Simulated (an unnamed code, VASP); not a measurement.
# TaC: VASP beside the unnamed code

Aim: how closely do two programs agree when they are given the same cell, functional and k mesh? The structure shown is the end of the unnamed-code relaxation below.

Program: the unnamed code. Level of theory: plane waves, with VASP 6.6.1 beside it; LDA. Results are calculated unless marked as measured.

**1. Starting point**

The structure is trigonal, space group R-3m (No. 166). The conventional cell has a = 2.996 Å, b = 2.996 Å, c = 7.884 Å, α = 90.00°, β = 90.00°, γ = 120.00°. C has 6 Ta at 2.17 Å nearest. Nearest to Ta lie 6 C at 2.17 Å. Farther neighbours are not listed.

**2. The unnamed code: relaxation, LDA**

The unnamed code runs on its PAW soft_1 files.

This run makes the geometry at which the two programs are then compared.

input.yaml reads:

```yaml
crystal:
  lattice:
    - [0.0920917107, 2.2107007136, 2.2107007136]
    - [2.2107007136, 0.0920917107, 2.2107007136]
    - [2.2107007136, 2.2107007136, 0.0920917107]
  atoms:
    - { symbol: C, position: [0.5, 0.5, 0.5] }
    - { symbol: Ta, position: [0.0, 0.0, 0.0] }
  conventional_axes: [[-1, 1, 0], [0, -1, 1], [1, 1, 1]]
kpoints:
  mp_grid: { grid: [16, 16, 16] }
hamiltonian:
  xc: lda
  pseudopotentials: { kind: paw, paw: { folder: soft_1 }, xc_functional: pbe }
scf:
  occupations: { method: methfessel_paxton, width: 0.2 }
output:
  forces: true
  stress: true
  eigenvalues: true
relax:
  adjacent_minimum: "off"
  f_tol: 0.001
  max_steps: 60
  cell: { stress_tol: 0.01, fix: [a, b, gamma] }
```

Run with:

```console
dft run input.yaml --threads 4 --pin off --max-ram 10240MiB --backend cpu --events-out ev --progress --plain --runs-dir out
```

Numbers of over 12 decimals in the logs are rounded to 6 here.

Log:

```text
Engine: dft, x86_64-unknown-linux-gnu
Pseudopotentials: kind: paw
Pseudopotential: C, paw, valence charge 4, recommended cutoff 420 eV (normal), soft_1/C.paw
Pseudopotential: Ta, paw, valence charge 13, recommended cutoff 420 eV (normal), soft_1/Ta.paw
Functional definition: SPW92
  exchange = slater_x
  correlation = pw_c
Crystal: 2 atoms, lattice volume = 20.259 Å³
Basis set: ecut = 420 eV, 387 PW (Γ)
Bands: 13, of which v1, the nominal top of the filled ones, is band 9 counted from 1 (8 counted from 0)
Symmetry: 12 space group operations
Space group: R-3m (ITA 166), of the structure as read, at distance tolerance 2.7e-5 Å
k-points: 417 of 4096
Non-local potential: C, projectors of the file, l = 0: 2, l = 1: 2, l = 2: 1
Non-local potential: Ta, projectors of the file, l = 0: 3, l = 1: 2, l = 2: 2, l = 3: 1
PAW form: soft (Blöchl's): semilocal exchange-correlation on the pseudo side does not see the compensation charge
PAW frozen core: C, regenerated for the run's functional, and the local potential with it (the file was generated under x = pbe(κ = 0.804, μ = 0.219515), c = pbe(β = 0.066725))
PAW frozen core: Ta, regenerated for the run's functional, and the local potential with it (the file was generated under x = pbe(κ = 0.804, μ = 0.219515), c = pbe(β = 0.066725))
PAW one-centre angular grid: C, 110 points (default); XC on 64 Gauss nodes
PAW one-centre angular grid: Ta, 590 points (default); XC on 64 Gauss nodes
Initial density: superposition of atomic densities (chi_scale 0.1, normalization cell, long waves kept (reshape's long-wave potential 0.00 eV rms))
Initial wavefunctions: pseudopotential atomic-orbital guess
Functional: x = slater, c = lda
SCF iter   1: F=—  HF=-9928.541540 eV  |F-HF|=—  |Δ(HF+E_count)|=         —  Δρ=1.17e-1  dr2=3.66e0  ethr=3.10e-3  ⟨swp⟩=5.0  Hψ=26365  notcnv=0
preconditioner: auto → none  [metal: Δε(μ)=0.028 eV  Ē_g=11.752 eV  σ=0.200 eV  W_gap=0.12  n_scr=8 (ndim 8)  ℏωp=24.7 eV  f_vac=0.000  D(μ)=0.58/eV (n_scr^D=0)  sad-step TF]
SCF iter   2: F=—  HF=-9928.036172 eV  |F-HF|=—  |Δ(HF+E_count)|=   5.05e-1  S|Δr|=    0.00e0  Δρ=7.96e-2  dr2=1.72e0  ethr=3.10e-3  ⟨swp⟩=2.0  Hψ=9706  notcnv=0  defer=115
SCF iter   3: F=—  HF=-9927.568895 eV  |F-HF|=—  |Δ(HF+E_count)|=   4.67e-1  S|Δr|=    0.00e0  Δρ=4.06e-3  dr2=1.43e-3  ethr=3.10e-3  ⟨swp⟩=2.2  Hψ=9041  notcnv=0  defer=115
SCF iter   4: F=—  HF=-9927.569724 eV  |F-HF|=—  |Δ(HF+E_count)|=   8.30e-4  S|Δr|=    0.00e0  Δρ=8.53e-4  dr2=8.09e-5  ethr=8.39e-6  ⟨swp⟩=2.3  Hψ=11725  notcnv=0  defer=106
SCF iter   5: F=—  HF=-9927.569770 eV  |F-HF|=—  |Δ(HF+E_count)|=   4.56e-5  S|Δr|=    0.00e0  Δρ=8.09e-5  dr2=7.19e-7  ethr=4.76e-7  ⟨swp⟩=2.4  Hψ=7442  notcnv=0  defer=106
SCF iter   6: F=-9927.569770 eV  HF=-9927.569770 eV  |F-HF|=2.00e-8  |Δ(HF+E_count)|=   1.18e-7  S|Δr|=    0.00e0  Δρ=1.24e-5  dr2=2.91e-8  ethr=5.88e-10  ⟨swp⟩=7.5  Hψ=27085  notcnv=0
SCF 1 converged in 6 iterations: F = -9927.569770 eV  dr2 = 2.91e-8
  greatest PAW one-centre occupation: 0.999 electrons in one spin orbital (limit 2), on the Ta atom at site 1 (counted from 0), in its partial waves of l = 0
relax step   1: F+E_penalty+E_count = -9927.56976975 eV  Δ(F+E_penalty+E_count) = +0.000e0 eV  max|allowed force component| = 9.466e-30 eV/Å  Δτ_max = 0.0000 Å  P = +24.406 GPa  Ω = 20.259 Å³  fix = [a, b, gamma]  reactions: a +33.707, b +33.707 GPa  (6 SCF iters, dr2 threshold 1.00e-7 eV, accepted)
[...]
relax step   4: F+E_penalty+E_count = -9927.57259867 eV  Δ(F+E_penalty+E_count) = -3.411e-6 eV  max|allowed force component| = 9.203e-31 eV/Å  Δτ_max = 0.0000 Å  P = +20.681 GPa  Ω = 20.430 Å³  energy of the carried Pulay correction = -2.537e-4 eV  fix = [a, b, gamma]  reactions: a +31.021, b +31.021 GPa  (3 SCF iters, dr2 threshold 1.10e-8 eV, accepted)
[...]
relax step   5: F+E_penalty+E_count = -9927.57286199 eV  Δ(F+E_penalty+E_count) = -2.633e-4 eV  max|allowed force component| = 6.574e-30 eV/Å  Δτ_max = 0.0000 Å  P = +20.698 GPa  Ω = 20.430 Å³  fix = [a, b, gamma]  reactions: a +31.030, b +31.030 GPa  stress off target by 3.32e-2 GPa on what of the cell is left free  SCF on the basis re-selected at this cell (its energy is not comparable with the rows above)  (5 SCF iters)
[...]
relax step   6: F+E_penalty+E_count = -9927.57286060 eV  Δ(F+E_penalty+E_count) = +1.385e-6 eV  max|allowed force component| = 6.837e-30 eV/Å  Δτ_max = 0.0000 Å  P = +20.676 GPa  Ω = 20.431 Å³  energy of the carried Pulay correction = -1.489e-6 eV  fix = [a, b, gamma]  reactions: a +31.015, b +31.015 GPa  (3 SCF iters, dr2 threshold 2.75e-9 eV, accepted)
[...]
relax step   7: F+E_penalty+E_count = -9927.57286241 eV  Δ(F+E_penalty+E_count) = -1.804e-6 eV  max|allowed force component| = 7.363e-30 eV/Å  Δτ_max = 0.0000 Å  P = +20.676 GPa  Ω = 20.431 Å³  fix = [a, b, gamma]  reactions: a +31.015, b +31.015 GPa  stress off target by 1.57e-4 GPa on what of the cell is left free  SCF on the basis re-selected at this cell (its energy is not comparable with the rows above)  (3 SCF iters)
basis re-selected at this cell: Δ(F+E_penalty+E_count) = -1.804e-6 eV, ΔP = -0.000 GPa vs the last step (what re-selecting the basis moved, of the pressure what is left beyond the Pulay correction that the steps carried, after the strain that the cell walked since its last selection, with what the two solves' SCF thresholds leave and, on support functions, any second-order correction that the steps lacked; it is no m [...]
SCF converged after 3 iterations
Stability not checked: this state was not tested for a lower state beside it, because cold or Methfessel-Paxton smearing, or corrected tetrahedra, fill the levels in a way that the test cannot read (fill_not_monotonic; see scf.lower_state_search)
Free energy (F): -9927.572862 eV
Harris-Foulkes:  -9927.572862 eV  (|F-HF|=0.00e0)
Internal energy: -9927.572233 eV  (E = F + TS)
E sigma→0 (E₀):  -9927.572705 eV
Entropy (-TS):   -0.000630 eV (-0.315 meV/atom)
Fermi energy:    21.253689 eV
--- Per-component energies (eV) ---
  E_band       = -42.452870
  E_kinetic    = 487.219746
  E_local      = -503.498838  (includes V_loc(G=0)·N_el)
  E_nonlocal   = 19.262594
  E_hartree    = 183.718407
  E_xc         = -368.725638
  E_vxc        = -296.311215  (∫ρ·V_xc dr)
  E_paw        = -8150.690807  (= ΣΔE_a)
  E_vpaw       = -116.562059  (= ΣTr[D̂ρ^β])
  E_aug_tail   = 0.000106  (compensation charges beyond the density's cutoff)
  E_ewald      = -1595.179631
  E_core_change = 0.321830  (= ΣΔE_core)
  E_smearing   = -0.000630  (= −TS)
  E_closure    = 0.000000  (closes the sum)
  Σ components = -9927.572862   (vs F -9927.572862, Δ=0.00e0)
--- Forces (eV/Å), atoms counted from 1 ---
  atom   1  C      0.00000000     0.00000000     0.00000000
  atom   2  Ta    -0.00000000     0.00000000     0.00000000
  max |Σ_I F_I| component: 1.89e-29 eV/Å
--- Stress (GPa, compression-positive) ---
       20.676418     -10.338288     -10.338288
      -10.338288      20.676418     -10.338288
      -10.338288     -10.338288      20.676418
  P = ⅓ Tr σ = 20.6764 GPa (206.764 kbar)
--- Band table (eV; the first three rows and the last of 417) ---
  k-point 0: bands = [... 5 lower, 19.0071, 20.1203, 20.1203, 20.4198, 21.0305, 21.0305, 22.1367, 22.1367]
  k-point 1: bands = [... 5 lower, 18.9027, 19.3927, 19.9717, 20.1014, 20.4674, 21.2962, 22.9998, 23.0979]
  k-point 2: bands = [... 5 lower, 18.2035, 18.3431, 18.9902, 20.0172, 20.7219, 21.6888, 24.4743, 24.5614]
  k-point 416: bands = [... 5 lower, 11.9871, 15.9253, 15.9253, 23.9510, 23.9510, 24.9261, 27.4890, 31.6240]
--- Relaxed structure (5 steps of the walk, 5 accepted, 2 SCFs on fresh bases) ---
  F+E_penalty+E_count = -9927.57286241 eV   max|allowed force component| = 7.363e-30 eV/Å   (the final SCF, on the basis selected at the relaxed cell)
  cell:  # Å, volume = 20.4312 Å³
    - [0.104895, 2.223504, 2.223504]
    - [2.223504, 0.104895, 2.223504]
    - [2.223504, 2.223504, 0.104895]
  atoms:
    - { symbol: C, position: [0.500000, 0.500000, 0.500000] }
    - { symbol: Ta, position: [0, 0, 0] }
```

It took 13 s on 4 threads of Intel Xeon at 2.70GHz, shared host; peak memory 0.47 GiB.

**3. VASP: single point, LDA, pair 1**

The same cell, functional (in two slightly different forms), mesh and smearing now go to VASP, with its own data sets.

Lines of VASP's logs that name or quote its potential files are left out.

INCAR reads:

```
SYSTEM = TaC
PREC = Accurate
ENCUT = 600
EDIFF = 1E-06
NELM = 120
ISMEAR = 1
SIGMA = 0.2
LREAL = .FALSE.
ALGO = Normal
GGA = CA
NBANDS = 13
LASPH = .TRUE.
LORBIT = 11
LWAVE = .FALSE.
LCHARG = .FALSE.
ISIF = 2
GGA_COMPAT = .FALSE.
KPAR = 2
```

POSCAR reads:

```
TaC
1.0
    0.1048946052      2.2235036081      2.2235036081
    2.2235036081      0.1048946052      2.2235036081
    2.2235036081      2.2235036081      0.1048946052
C Ta
1 1
Direct
    0.5000000000      0.5000000000      0.5000000000
    0.0000000000      0.0000000000      0.0000000000
```

KPOINTS reads:

```
Automatic mesh
0
Gamma
16 16 16
0 0 0
```

Potentials, in the order of the species: C and Ta_pv (LDA family, release 64).

Run with:

```console
mpirun -np 2 vasp_std
```

Log:

```text
[banner, memory and clock lines left out]
running    2 mpi-ranks, on    1 nodes
 distrk:  each k-point on    1 cores,    2 groups
 distr:  one band on    1 cores,    1 groups

 POSCAR found type information on POSCAR C Ta
 POSCAR found :  2 types and       2 ions
 LDA part: xc-table for (Slater(with rela. corr.)+CA(PZ))
 , standard interpolation
 POSCAR, INCAR and KPOINTS ok, starting setup
 FFT: planning ... GRIDC
 FFT: planning ... GRID_SOFT
 FFT: planning ... GRID
 WAVECAR not read
 entering main loop
       N       E                     dE             d eps       ncg     rms          rms(c)
DAV:   1     0.869733377064E+02    0.86973E+02   -0.87286E+03 10858   0.128E+03
DAV:   2    -0.246088002488E+02   -0.11158E+03   -0.10636E+03 12699   0.321E+02
DAV:   3    -0.275921767735E+02   -0.29834E+01   -0.29459E+01 13504   0.467E+01
DAV:   4    -0.276147928612E+02   -0.22616E-01   -0.22598E-01 11917   0.427E+00
DAV:   5    -0.276149495066E+02   -0.15665E-03   -0.15664E-03 13398   0.323E-01    0.282E+01
DAV:   6    -0.241921706215E+02    0.34228E+01   -0.89429E+00 12686   0.274E+01    0.107E+01
DAV:   7    -0.241550184122E+02    0.37152E-01   -0.46610E-01 12787   0.532E+00    0.672E+00
DAV:   8    -0.241234001556E+02    0.31618E-01   -0.85564E-02 12867   0.207E+00    0.106E+00
DAV:   9    -0.241189200517E+02    0.44801E-02   -0.11490E-02 12762   0.686E-01    0.106E-01
DAV:  10    -0.241189121514E+02    0.79003E-05   -0.59900E-04 13179   0.299E-01    0.423E-02
DAV:  11    -0.241188699874E+02    0.42164E-04   -0.77324E-05 13055   0.766E-02    0.813E-03
DAV:  12    -0.241188703617E+02   -0.37437E-06   -0.87136E-06 12767   0.260E-02
   1 F= -.24118870E+02 E0= -.24118590E+02  d E =-.840881E-03
```

OUTCAR, selected parts (step 3):

```text
ion  position               nearest neighbor table
   1  0.500  0.500  0.500-   2 2.17   2 2.17   2 2.17   2 2.17   2 2.17   2 2.17
   2  0.000  0.000  0.000-   1 2.17   1 2.17   1 2.17   1 2.17   1 2.17   1 2.17

  LATTYP: Found a trigonal (rhomboedric) cell.
 ALAT       =     3.1462580105
 COS(alpha) =     0.5465671730

 Subroutine GETGRP returns: Found 12 space group operations
 (whereof 12 operations were pure point group operations)

The static configuration has the point symmetry D_3d.

 Found    417 irreducible k-points:

   k-points           NKPTS =    417   k-points in BZ     NKDIM =    417   number of bands    NBANDS=     13

   dimension x,y,z NGX =    28 NGY =   28 NGZ =   28
   dimension x,y,z NGXF=    56 NGYF=   56 NGZF=   56

   ENCUT  =  600.0 eV  44.10 Ry    6.64 a.u.   6.28  6.28  6.28*2*pi/ulx,y,z

   NELECT =      15.0000    total number of electrons

 k-points in reciprocal lattice and weights: Automatic mesh
   0.00000000  0.00000000  0.00000000       0.000
   0.06250000  0.00000000  0.00000000       0.001
   0.12500000  0.00000000  0.00000000       0.001
   0.18750000  0.00000000  0.00000000       0.001
   0.25000000  0.00000000  0.00000000       0.001
   0.31250000 -0.00000000 -0.00000000       0.001
   0.37500000  0.00000000  0.00000000       0.001
   0.43750000  0.00000000  0.00000000       0.001
   0.50000000  0.00000000  0.00000000       0.001
[...]
-0.43750000  0.50000000  0.43750000       0.001
   0.50000000  0.50000000  0.50000000       0.000

 average (electrostatic) potential at core
       1 -50.0467       2 -34.5210

 E-fermi :   9.0929

 k-point     1 :       0.0000    0.0000    0.0000
  band No.  band energies     occupation
    ...
      6       7.9413      2.00000
      7       7.9413      2.00000
      8       8.2878      2.00000
      9       8.8987      2.04371
     10       8.8987      2.04371
     11       9.9525     -0.00000
     12       9.9525     -0.00000
     13      16.9680      0.00000

 k-point     2 :       0.0625    0.0000    0.0000
  band No.  band energies     occupation
    ...
      6       7.2286      2.00000
      7       7.8071      2.00000
      8       7.9442      2.00000
      9       8.3007      2.00000
     10       9.1535      0.51273
     11      10.8344     -0.00000
     12      10.9357     -0.00000
     13      17.1807      0.00000

 k-point     3 :       0.1250    0.0000    0.0000
  band No.  band energies     occupation
    ...
      5       6.0383      2.00000
      6       6.1791      2.00000
      7       6.8282      2.00000
      8       7.8463      2.00000
      9       8.5454      2.00075
     10       9.5444     -0.00639
     11      12.3213     -0.00000
     12      12.4102     -0.00000
     13      17.7340      0.00000

  Total        2.9026666      2.9026666      2.9026666     -1.3170141     -1.3170141     -1.3170141
  in kB      227.6214705    227.6214705    227.6214705   -103.2776818   -103.2776818   -103.2776818
  external PRESSURE =     227.6214705 kB  Pullay stress =       0.0000000 kB

  energy-cutoff  :      600.00
  volume of cell :       20.43
      direct lattice vectors                 reciprocal lattice vectors
     0.104894605  2.223503608  2.223503608    -0.241442410  0.230565402  0.230565402
     2.223503608  0.104894605  2.223503608     0.230565402 -0.241442410  0.230565402
     2.223503608  2.223503608  0.104894605     0.230565402  0.230565402 -0.241442410

 POSITION                                       TOTAL-FORCE (eV/Angst)
 -----------------------------------------------------------------------------------
      2.27595      2.27595      2.27595        -0.000000      0.000000     -0.000000
      0.00000      0.00000      0.00000         0.000000     -0.000000      0.000000
 -----------------------------------------------------------------------------------
    total drift:                                0.000000      0.000000      0.000000

  FREE ENERGIE OF THE ION-ELECTRON SYSTEM (eV)
  ---------------------------------------------------
  free  energy   TOTEN  =       -24.1188703617 eV

  energy  without entropy=      -24.1180294810  energy(sigma->0) =      -24.11859007

 total charge
# of ion       s       p       d       tot
------------------------------------------
    1        0.868   1.642   0.000   2.510
    2        0.325   6.322   2.544   9.191
--------------------------------------------------
tot          1.193   7.964   2.544  11.701

[... 3 further parts left out ...]
```

The run ends at a pressure of 22.76 GPa.

**4. Differences**

Known differences besides the potentials themselves: the two LDA forms differ slightly; the data sets hold 17 valence electrons in the unnamed code (on its PAW soft_1 files) and 15 in VASP; the cutoff is 420 eV in the unnamed code and 600 eV in VASP; VASP's log shows a relativistic correction to its local exchange, the unnamed code's none; the unnamed code's pressure holds a Pulay correction, VASP's none. Total energies have different zeros and are not compared.

Compared:

| quantity | unnamed code | VASP | difference |
| --- | --- | --- | --- |
| pressure (GPa) | 20.68 | 22.76 | -2.09 |

**5. Further runs**

Further runs change the set-up of one program: the unnamed code's method, potentials or start, or VASP's data sets, cutoff or form of LDA. The table gives that difference for each run.

| run | pressure (GPa) |
| --- | --- |
| as above | -2.1 |
| VASP with the data sets C and Ta_sv_GW | -1.3 |

**6. The unnamed code: relaxation, LDA**

This run makes the geometry at which the two programs are then compared. The cell compared in this pair holds 20.68 Å³, against 20.43 Å³ for the pair before.

The structure compared here is the end of the unnamed-code relaxation.

input.yaml, as its differences from that of step 2:

```diff
@@ -2,5 +2,5 @@
   lattice:
-    - [0.0920917107, 2.2107007136, 2.2107007136]
-    - [2.2107007136, 0.0920917107, 2.2107007136]
-    - [2.2107007136, 2.2107007136, 0.0920917107]
+    - [0.0655510973, 2.206228944, 2.206228944]
+    - [2.206228944, 0.0655510973, 2.206228944]
+    - [2.206228944, 2.206228944, 0.0655510973]
   atoms:
```

Run with:

```console
dft run input.yaml --threads 4 --pin off --max-ram 10240MiB --backend cpu --events-out ev --progress --plain --runs-dir out
```

Log:

```text
[...]
Crystal: 2 atoms, lattice volume = 20.520 Å³
Basis set: ecut = 420 eV, 399 PW (Γ)
Bands: 13, of which v1, the nominal top of the filled ones, is band 9 counted from 1 (8 counted from 0)
Symmetry: 12 space group operations
[...]
k-points: 417 of 4096
[...]
k-point 416: bands = [... 5 lower, 11.8094, 15.5676, 15.5676, 23.7116, 23.7116, 24.7242, 27.0333, 31.3597]
--- Relaxed structure (5 steps of the walk, 5 accepted, 2 SCFs on fresh bases) ---
[...]
cell:  # Å, volume = 20.6831 Å³
    - [0.077379, 2.218057, 2.218057]
    - [2.218057, 0.077379, 2.218057]
    - [2.218057, 2.218057, 0.077379]
  atoms:
    - { symbol: C, position: [0.500000, 0.500000, 0.500000] }
    - { symbol: Ta, position: [0, 0, 0] }
[key lines of the parts left out:]
SCF converged after 3 iterations
Free energy (F): -9927.644429 eV
Fermi energy:    20.985614 eV
P = ⅓ Tr σ = 15.2358 GPa (152.358 kbar)
```

Run time: 17 s. Hardware: 4 threads of Intel Xeon at 2.70GHz, shared host; peak memory 0.48 GiB.

**7. VASP: single point, LDA, pair 2**

The same cell, functional (in two slightly different forms), mesh and smearing now go to VASP, with its own data sets.

INCAR is that of step 3.

POSCAR reads:

```
TaC
1.0
    0.0773791482      2.2180569949      2.2180569949
    2.2180569949      0.0773791482      2.2180569949
    2.2180569949      2.2180569949      0.0773791482
C Ta
1 1
Direct
    0.5000000000      0.5000000000      0.5000000000
    0.0000000000      0.0000000000      0.0000000000
```

KPOINTS is that of step 3.

Run with:

```console
mpirun -np 2 vasp_std
```

Log:

```text
[... set-up lines as in an earlier step ...]
 entering main loop
       N       E                     dE             d eps       ncg     rms          rms(c)
DAV:   1     0.867798811799E+02    0.86780E+02   -0.86881E+03 10842   0.127E+03
DAV:   2    -0.246457281694E+02   -0.11143E+03   -0.10624E+03 12738   0.320E+02
DAV:   3    -0.276658001086E+02   -0.30201E+01   -0.29839E+01 13605   0.469E+01
DAV:   4    -0.276887797555E+02   -0.22980E-01   -0.22968E-01 11807   0.430E+00
[...]
DAV:  10    -0.241939640941E+02    0.10265E-04   -0.61980E-04 13211   0.305E-01    0.429E-02
DAV:  11    -0.241939202111E+02    0.43883E-04   -0.79720E-05 12975   0.773E-02    0.821E-03
DAV:  12    -0.241939205729E+02   -0.36173E-06   -0.93403E-06 12987   0.266E-02
   1 F= -.24193921E+02 E0= -.24194028E+02  d E =0.323127E-03
```

Parts of OUTCAR (step 7):

```text
  Total        2.2237240      2.2237240      2.2237240     -0.9822898     -0.9822898     -0.9822898
  in kB      172.2566697    172.2566697    172.2566697    -76.0912610    -76.0912610    -76.0912610
  external PRESSURE =     172.2566697 kB  Pullay stress =       0.0000000 kB

 POSITION                                       TOTAL-FORCE (eV/Angst)
 -----------------------------------------------------------------------------------
      2.25675      2.25675      2.25675         0.000000      0.000000     -0.000000
      0.00000      0.00000      0.00000        -0.000000     -0.000000      0.000000
 -----------------------------------------------------------------------------------
    total drift:                                0.000000      0.000000      0.000000

  FREE ENERGIE OF THE ION-ELECTRON SYSTEM (eV)
  ---------------------------------------------------
  free  energy   TOTEN  =       -24.1939205729 eV

  energy  without entropy=      -24.1942436996  energy(sigma->0) =      -24.19402828

[... 1 part as in an earlier step ...]

[... 2 further parts left out ...]
[key lines of the parts left out:]
E-fermi :   8.9701
```

The run ends at a pressure of 17.23 GPa.

(Continued in part 2 of 2.)

[Lines on the potential files, build, host, timing and source positions are cut from VASP's logs without a mark.]

[Logs are printed without paths, hosts, clocks, repeated set-up lines and the standing remarks that a program may print on its own settings, such as how far it seeks lower states.]

[Hosts, paths, dates, database ids (printed as entryN), source tags and the programs' standing remarks are cut or masked in the printed files.]

[VASP runs that did not converge can be left out without a line of their own.]
